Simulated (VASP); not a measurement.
# TaRu: the relaxed cell at several levels, part 2 of 3

Which functional gives the lattice of TaRu as experiment finds it, and is a dearer one worth its cost? LASPH is on for some levels and off for others; the table marks which. The start is a cell from a database of measured crystal structures.

VASP 6.6.1, plane waves and PAW; the level of theory is named at each step.

Still holding for the runs below: This run has no spin polarisation. Its electron count is odd, so without a moment it is a metal by construction. The k-mesh is coarse for a metal.

So far. Step 2 (Relaxation with PBEsol): It ends with forces that vanish by symmetry and a pressure of 0.02 GPa. The volume lies -2.0 % from that of the database's start, which holds the thermal and zero-point expansion of its experiment. The conventional cell has a = 3.037 and c = 3.359 Å.

## (3) Relaxation with LDA

This step: LDA; plane waves and PAW (Ta_pv, Ru_pv) (VASP 6.6.1).

LDA, the lowest rung, knows the local density alone.

File INCAR:

```
SYSTEM = TaRu
PREC = Accurate
ENCUT = 520
EDIFF = 1E-06
NELM = 100
ISMEAR = -1
SIGMA = 0.05
LREAL = .FALSE.
ALGO = Normal
GGA = CA
NBANDS = 18
LORBIT = 11
LWAVE = .FALSE.
LCHARG = .FALSE.
KPAR = 2
IBRION = 2
NSW = 60
ISIF = 3
EDIFFG = -0.01
```

File POSCAR:

```
TaRu
1.0
    3.0530000000      0.0000000000      0.0000000000
    0.0000000000      3.0530000000      0.0000000000
    0.0000000000      0.0000000000      3.3890000000
Ta Ru
1 1
Direct
    0.5000000000      0.5000000000      0.5000000000
    0.0000000000      0.0000000000      0.0000000000
```

File KPOINTS:

```
Automatic mesh
0
Gamma
7 7 7
0 0 0
```

The projector-augmented-wave data sets are Ta_pv and Ru_pv (PBE family, release 64).

On the command line:

```bash
$ mpirun -np 2 vasp_std
```

Output:

```text
[banner, memory and clock lines left out]
running    2 mpi-ranks, on    1 nodes
 distrk:  each k-point on    1 cores,    2 groups
 distr:  one band on    1 cores,    1 groups

 POSCAR found type information on POSCAR TaRu
 POSCAR found :  2 types and       2 ions
 [... a notice as in an earlier step ...]

 LDA part: xc-table for (Slater(with rela. corr.)+CA(PZ))
 , standard interpolation
 POSCAR, INCAR and KPOINTS ok, starting setup
 FFT: planning ... GRIDC
 FFT: planning ... GRID_SOFT
 FFT: planning ... GRID
 WAVECAR not read
 entering main loop
       N       E                     dE             d eps       ncg     rms          rms(c)
DAV:   1     0.218091989547E+03    0.21809E+03   -0.14396E+04  1440   0.143E+03
DAV:   2    -0.204727334671E+02   -0.23856E+03   -0.23484E+03  1698   0.420E+02
DAV:   3    -0.254890623422E+02   -0.50163E+01   -0.49558E+01  1636   0.621E+01
DAV:   4    -0.255413703068E+02   -0.52308E-01   -0.52271E-01  1610   0.596E+00
DAV:   5    -0.255424559672E+02   -0.10857E-02   -0.10856E-02  1710   0.738E-01    0.194E+01
DAV:   6    -0.243998807239E+02    0.11426E+01   -0.26912E+00  1508   0.146E+01    0.737E+00
DAV:   7    -0.243062838406E+02    0.93597E-01   -0.24138E+00  1488   0.872E+00    0.455E+00
DAV:   8    -0.241036716109E+02    0.20261E+00   -0.12370E+00  1492   0.687E+00    0.777E-01
DAV:   9    -0.240975569151E+02    0.61147E-02   -0.20141E-02  1558   0.119E+00    0.208E-01
DAV:  10    -0.240970605340E+02    0.49638E-03   -0.77979E-04  1816   0.252E-01    0.652E-02
DAV:  11    -0.240970615413E+02   -0.10073E-05   -0.11669E-04  1522   0.678E-02    0.224E-02
DAV:  12    -0.240970581183E+02    0.34229E-05   -0.24044E-05  1532   0.337E-02    0.276E-03
DAV:  13    -0.240970580851E+02    0.33249E-07   -0.66444E-07   782   0.582E-03
   1 F= -.24097058E+02 E0= -.24090553E+02  d E =-.240971E+02
 curvature:   0.00 expect dE= 0.000E+00 dE for cont linesearch  0.000E+00
 trial: gam= 0.00000 g(F)=  0.000E+00 g(S)=  0.252E+00 ort = 0.000E+00 (trialstep = 0.100E+01)
 search vector abs. value=  0.252E+00
 bond charge predicted
       N       E                     dE             d eps       ncg     rms          rms(c)
DAV:   1    -0.307310248324E+02   -0.66340E+01   -0.13570E+02  1444   0.129E+02    0.333E+01
DAV:   2    -0.273164900447E+02    0.34145E+01   -0.73074E+01  1466   0.637E+01    0.147E+01
DAV:   3    -0.241027912175E+02    0.32137E+01   -0.17172E+01  1482   0.309E+01    0.457E+00
DAV:   4    -0.238187375625E+02    0.28405E+00   -0.10314E+00  1512   0.972E+00    0.333E+00
DAV:   5    -0.238174103961E+02    0.13272E-02   -0.42885E-02  1608   0.185E+00    0.185E+00
DAV:   6    -0.238203637415E+02   -0.29533E-02   -0.22422E-02  1652   0.104E+00    0.154E-01
DAV:   7    -0.238204071369E+02   -0.43395E-04   -0.12847E-03  1792   0.291E-01    0.662E-02
DAV:   8    -0.238203701740E+02    0.36963E-04   -0.34087E-04  1610   0.121E-01    0.249E-02
DAV:   9    -0.238203694188E+02    0.75516E-06   -0.35857E-05  1606   0.398E-02    0.114E-02
DAV:  10    -0.238203685748E+02    0.84400E-06   -0.30923E-06  1268   0.122E-02
   2 F= -.23820369E+02 E0= -.23814897E+02  d E =0.276690E+00
[... from here on, the cycles between the ionic steps are left out ...]
   3 F= -.24130636E+02 E0= -.24124326E+02  d E =-.335782E-01
   4 F= -.24130700E+02 E0= -.24124396E+02  d E =-.336416E-01
   5 F= -.24130694E+02 E0= -.24124395E+02  d E =-.336359E-01
   6 F= -.24131068E+02 E0= -.24124862E+02  d E =-.373864E-03
   7 F= -.24131076E+02 E0= -.24124879E+02  d E =-.382231E-03
   8 F= -.24131077E+02 E0= -.24124882E+02  d E =-.382657E-03
   9 F= -.24131025E+02 E0= -.24124820E+02  d E =0.515191E-04
 trial-energy change:    0.000052  1 .order    0.000046   -0.000063    0.000156
 step:   0.2313(harm=  0.2564)  dis= 0.00000  next Energy=   -24.131085 (dE=-0.819E-05)
 bond charge predicted
       N       E                     dE             d eps       ncg     rms          rms(c)
DAV:   1    -0.241319848261E+02   -0.96058E-03   -0.17082E-02  1446   0.147E+00    0.291E-01
DAV:   2    -0.241320527056E+02   -0.67880E-04   -0.15844E-02  1492   0.801E-01    0.239E-01
DAV:   3    -0.241311087343E+02    0.94397E-03   -0.53891E-03  1498   0.452E-01    0.434E-02
DAV:   4    -0.241310828650E+02    0.25869E-04   -0.19080E-04  1498   0.123E-01    0.235E-02
DAV:   5    -0.241310843413E+02   -0.14763E-05   -0.33737E-06  1456   0.146E-02    0.112E-02
DAV:   6    -0.241310847182E+02   -0.37691E-06   -0.23400E-06  1394   0.106E-02
  10 F= -.24131085E+02 E0= -.24124888E+02  d E =-.812004E-05
 curvature:  -0.13 expect dE=-0.477E-07 dE for cont linesearch -0.365E-07
 trial: gam= 0.00000 g(F)=  0.108E-63 g(S)=  0.373E-06 ort =-0.452E-05 (trialstep = 0.755E+00)
 search vector abs. value=  0.373E-06
 reached required accuracy - stopping structural energy minimisation
```

It took 20 s on 2 MPI ranks of Intel Xeon 6975P-C (Granite Rapids), shared host; peak memory 0.3 GiB.

OUTCAR, selected parts (step 3):

```text
The static configuration has the point symmetry D_4h.

 Found     40 irreducible k-points:

   NELECT =      25.0000    total number of electrons

 E-fermi :   9.4921

 k-point     1 :       0.0000    0.0000    0.0000
  band No.  band energies     occupation
    ...
      8       3.3765      2.00000
      9       3.5836      2.00000
     10       7.0535      2.00000
     11       7.0535      2.00000
     12       7.9150      2.00000
     13       9.9988      0.00008
     14      11.3553      0.00000
     15      14.0209      0.00000
     16      14.1620      0.00000
     17      14.1620      0.00000
    ...

 k-point     2 :       0.1429    0.0000    0.0000
  band No.  band energies     occupation
    ...
      8       3.6682      2.00000
      9       3.9631      2.00000
     10       6.9652      2.00000
     11       7.2299      2.00000
     12       7.7959      2.00000
     13       9.9925      0.00009
     14      11.1337      0.00000
     15      12.3017      0.00000
     16      12.8337      0.00000
     17      13.7971      0.00000
    ...

  Total       -0.0027715     -0.0027715     -0.0002852      0.0000000      0.0000000      0.0000000
  in kB       -0.1456775     -0.1456775     -0.0149895      0.0000000      0.0000000      0.0000000
  external PRESSURE =      -0.1021148 kB  Pullay stress =       0.0000000 kB

  energy-cutoff  :      520.00
  volume of cell :       30.48
      direct lattice vectors                 reciprocal lattice vectors
     3.023234191  0.000000000  0.000000000     0.330771597 -0.000000000 -0.000000000
     0.000000000  3.023234191 -0.000000000     0.000000000  0.330771597  0.000000000
     0.000000000  0.000000000  3.334916928    -0.000000000  0.000000000  0.299857544

 POSITION                                       TOTAL-FORCE (eV/Angst)
 -----------------------------------------------------------------------------------
      1.51162      1.51162      1.66746        -0.000000      0.000000      0.000000
      0.00000      0.00000      0.00000         0.000000      0.000000      0.000000
 -----------------------------------------------------------------------------------
    total drift:                                0.000000      0.000000     -0.000000

  FREE ENERGIE OF THE ION-ELECTRON SYSTEM (eV)
  ---------------------------------------------------
  free  energy   TOTEN  =       -24.1310847182 eV

  energy  without entropy=      -24.1186911978  energy(sigma->0) =      -24.12488796

 total charge
# of ion       s       p       d       tot
------------------------------------------
    1        0.383   6.223   2.317   8.923
    2        0.408   6.293   6.115  12.816
--------------------------------------------------
tot          0.791  12.516   8.432  21.739

[... 8 parts as in an earlier step ...]

[... 5 further parts left out ...]
```

The PAW data sets were made with PBE, though LDA sets exist; this is a small mismatch.

Relaxation path:

```tsv
step	energy less that of the first step (eV)	largest force (eV/Å)	pressure (GPa)	volume (Å³)
1	0.0000	0.0000	-9.45	31.59
2	0.2767	0.0000	36.62	27.52
3	-0.0336	0.0000	-0.41	30.53
4	-0.0336	0.0000	-0.05	30.49
5	-0.0336	0.0000	0.15	30.47
6	-0.0340	0.0000	0.15	30.47
7	-0.0340	0.0000	0.18	30.47
8	-0.0340	0.0000	0.17	30.46
9	-0.0340	0.0000	-0.40	30.53
10	-0.0340	0.0000	-0.01	30.48
```

```tsv
conventional cell, symmetrised	before	after	change
a (Å)	3.053	3.023	-1.0 %
b (Å)	3.053	3.023	-1.0 %
c (Å)	3.389	3.335	-1.6 %
volume (Å³/atom)	15.79	15.24	-3.5 %
```

The relaxed structure:

```cif
data_structure
_symmetry_space_group_name_H-M 'P 1'
_symmetry_Int_Tables_number 1
_cell_length_a 3.0232
_cell_length_b 3.0232
_cell_length_c 3.3349
_cell_angle_alpha 90.000
_cell_angle_beta 90.000
_cell_angle_gamma 90.000
_cell_volume 30.48
loop_
_atom_site_label
_atom_site_type_symbol
_atom_site_fract_x
_atom_site_fract_y
_atom_site_fract_z
_atom_site_occupancy
Ta1 Ta 0.50000 0.50000 0.50000 1
Ru2 Ru 0.00000 0.00000 0.00000 1
```

This step gave:

```
free energy (TOTEN)             : -24.13 eV
energy at zero smearing         : -24.12 eV
Fermi energy                    : 9.492 eV
pressure                        : -0.01021 GPa
SCF cycles over all ionic steps : 70
```

It ends at 15.24 Å³/atom, -3.5 % from the start, with -0.01 GPa left. The conventional cell has a = 3.023 and c = 3.335 Å.

## (4) Relaxation with PBE

This step: PBE; plane waves and PAW (Ta_pv, Ru_pv) (VASP 6.6.1).

PBE, the usual starting point, adds the gradient of the density.

INCAR, as its differences from that of step 3:

```diff
@@ -9,3 +9,3 @@
 ALGO = Normal
-GGA = CA
+GGA = PE
 NBANDS = 18
```

POSCAR is that of step 3.

KPOINTS is that of step 3.

On the command line:

```bash
$ mpirun -np 2 vasp_std
```

Output:

```text
[banner, memory and clock lines left out]
running    2 mpi-ranks, on    1 nodes
[...]
LDA part: xc-table for (Slater+PW92), standard interpolation
 POSCAR, INCAR and KPOINTS ok, starting setup
[...]
entering main loop
       N       E                     dE             d eps       ncg     rms          rms(c)
DAV:   1     0.220677359812E+03    0.22068E+03   -0.14445E+04  1440   0.143E+03
DAV:   2    -0.177852528932E+02   -0.23846E+03   -0.23474E+03  1698   0.420E+02
DAV:   3    -0.227686925261E+02   -0.49834E+01   -0.49254E+01  1626   0.620E+01
DAV:   4    -0.228210362266E+02   -0.52344E-01   -0.52305E-01  1620   0.601E+00
[...]
DAV:  11    -0.216714444227E+02    0.31663E-05   -0.18522E-05  1654   0.327E-02    0.156E-02
DAV:  12    -0.216714438549E+02    0.56783E-06   -0.10092E-05  1510   0.197E-02    0.580E-03
DAV:  13    -0.216714429246E+02    0.93029E-06   -0.24401E-07   728   0.423E-03
   1 F= -.21671443E+02 E0= -.21665147E+02  d E =-.216714E+02
[... from here on, the cycles between the ionic steps are left out ...]
   2 F= -.21647964E+02 E0= -.21641448E+02  d E =0.234790E-01
   3 F= -.21675287E+02 E0= -.21668940E+02  d E =-.384396E-02
   4 F= -.21675287E+02 E0= -.21668940E+02  d E =-.384420E-02
   5 F= -.21675305E+02 E0= -.21668969E+02  d E =-.174201E-04
 trial-energy change:   -0.000017  1 .order   -0.000018   -0.000028   -0.000007
 step:   1.1709(harm=  1.1709)  dis= 0.00000  next Energy=   -21.675306 (dE=-0.189E-04)
 reached required accuracy - stopping structural energy minimisation
```

The job ended after 12 s (2 MPI ranks; peak memory 0.31 GiB).

Parts of OUTCAR (step 4):

```text
  Total        0.0078964      0.0078964     -0.0047302      0.0000000      0.0000000      0.0000000
  in kB        0.3957073      0.3957073     -0.2370419      0.0000000      0.0000000      0.0000000
  external PRESSURE =       0.1847909 kB  Pullay stress =       0.0000000 kB

 POSITION                                       TOTAL-FORCE (eV/Angst)
 -----------------------------------------------------------------------------------
      1.53351      1.53351      1.69942        -0.000000      0.000000      0.000000
      0.00000      0.00000      0.00000         0.000000      0.000000      0.000000
 -----------------------------------------------------------------------------------
    total drift:                                0.000000      0.000000     -0.000000

  FREE ENERGIE OF THE ION-ELECTRON SYSTEM (eV)
  ---------------------------------------------------
  free  energy   TOTEN  =       -21.6753045463 eV

  energy  without entropy=      -21.6626326817  energy(sigma->0) =      -21.66896861

[... 2 parts as in an earlier step ...]

[... 2 further parts left out ...]
[key lines of the parts left out:]
E-fermi :   9.1559
```

Step by step:

```tsv
step	energy less that of the first step (eV)	largest force (eV/Å)	pressure (GPa)	volume (Å³)
1	0.0000	0.0000	3.20	31.59
2	0.0235	0.0000	-7.88	33.05
3	-0.0038	0.0000	-0.04	31.98
4	-0.0038	0.0000	0.01	31.97
5	-0.0039	0.0000	0.02	31.97
```

```tsv
conventional cell, symmetrised	before	after	change
a (Å)	3.053	3.067	+0.5 %
b (Å)	3.053	3.067	+0.5 %
c (Å)	3.389	3.399	+0.3 %
volume (Å³/atom)	15.79	15.99	+1.2 %
```

Final coordinates:

```xyz
2
Lattice="3.0670 0.0000 0.0000 0.0000 3.0670 0.0000 0.0000 0.0000 3.3988" Properties=species:S:1:pos:R:3 pbc="T T T"
Ta    1.5335    1.5335    1.6994
Ru    0.0000    0.0000    0.0000
```

It ends at 15.99 Å³/atom, +1.2 % from the start, with 0.02 GPa left. The conventional cell has a = 3.067 and c = 3.399 Å.

## (5) Relaxation with r2SCAN

This step: r2SCAN; plane waves and PAW (Ta_pv, Ru_pv) (VASP 6.6.1).

r2SCAN adds the kinetic-energy density, costs more than a GGA and is run with LASPH.

INCAR, as its differences from that of step 4:

```diff
@@ -9,3 +9,4 @@
 ALGO = Normal
-GGA = PE
+METAGGA = R2SCAN
+LASPH = .TRUE.
 NBANDS = 18
```

POSCAR is that of step 4.

KPOINTS is that of step 4.

On the command line:

```bash
$ mpirun -np 2 vasp_std
```

Output:

```text
[banner, memory and clock lines left out]
running    2 mpi-ranks, on    1 nodes
[...]
[... a notice as in an earlier step ...]

 LDA part: xc-table for (None), standard interpolation
 POSCAR, INCAR and KPOINTS ok, starting setup
[...]
entering main loop
       N       E                     dE             d eps       ncg     rms          rms(c)
DAV:   1     0.168731034218E+03    0.16873E+03   -0.14802E+04  1440   0.147E+03
DAV:   2    -0.778839685090E+02   -0.24662E+03   -0.24276E+03  1690   0.433E+02
DAV:   3    -0.831864018139E+02   -0.53024E+01   -0.52385E+01  1664   0.649E+01
DAV:   4    -0.832480410145E+02   -0.61639E-01   -0.61567E-01  1722   0.644E+00
[...]
DAV:  12    -0.747240138443E+02    0.43557E-04   -0.66502E-05  1646   0.834E-02    0.149E-02
DAV:  13    -0.747240101661E+02    0.36782E-05   -0.15986E-06  1382   0.107E-02    0.267E-03
DAV:  14    -0.747240111558E+02   -0.98967E-06   -0.17225E-07   822   0.358E-03
   1 F= -.74724011E+02 E0= -.74718214E+02  d E =-.747240E+02
[... from here on, the cycles between the ionic steps are left out ...]
   2 F= -.74723810E+02 E0= -.74718007E+02  d E =0.200863E-03
   3 F= -.74724075E+02 E0= -.74718275E+02  d E =-.633765E-04
   4 F= -.74724099E+02 E0= -.74718287E+02  d E =-.244035E-04
 trial-energy change:   -0.000024  1 .order   -0.000026   -0.000063    0.000010
 step:   0.7462(harm=  0.7462)  dis= 0.00000  next Energy=   -74.724101 (dE=-0.270E-04)
 reached required accuracy - stopping structural energy minimisation
```

Wall time 39 s (2 MPI ranks); peak memory 0.31 GiB.

Parts of OUTCAR (step 5):

```text
  Total       -0.0015821     -0.0015821      0.0086248      0.0000000     -0.0000000      0.0000000
  in kB       -0.0803525     -0.0803525      0.4380350      0.0000000     -0.0000000      0.0000000
  external PRESSURE =       0.0924433 kB  Pullay stress =       0.0000000 kB

 POSITION                                       TOTAL-FORCE (eV/Angst)
 -----------------------------------------------------------------------------------
      1.52694      1.52694      1.69130        -0.000000     -0.000000      0.000000
      0.00000      0.00000      3.38259         0.000000      0.000000      0.000000
 -----------------------------------------------------------------------------------
    total drift:                                0.000000      0.000000      0.000000

  FREE ENERGIE OF THE ION-ELECTRON SYSTEM (eV)
  ---------------------------------------------------
  free  energy   TOTEN  =       -74.7240989358 eV

  energy  without entropy=      -74.7124755432  energy(sigma->0) =      -74.71828724

[... 2 parts as in an earlier step ...]

[... 2 further parts left out ...]
[key lines of the parts left out:]
E-fermi :   9.2753
```

(Part 2 of 3 ends here.)

[Lines on the potential files, build, host, timing and source positions are cut from VASP's logs without a mark.]

[Logs are printed without paths, hosts, clocks, repeated set-up lines and the standing remarks that a program may print on its own settings, such as how far it seeks lower states.]

[Hosts, paths, dates, database ids (printed as entryN), source tags and the programs' standing remarks are cut or masked in the printed files.]

[A measured line is paired with the nearest computed mode of its activity, which favours agreement.]

[In band tables of VASP the shares of atoms and orbitals are scaled to a sum of 1 inside the atoms' spheres.]
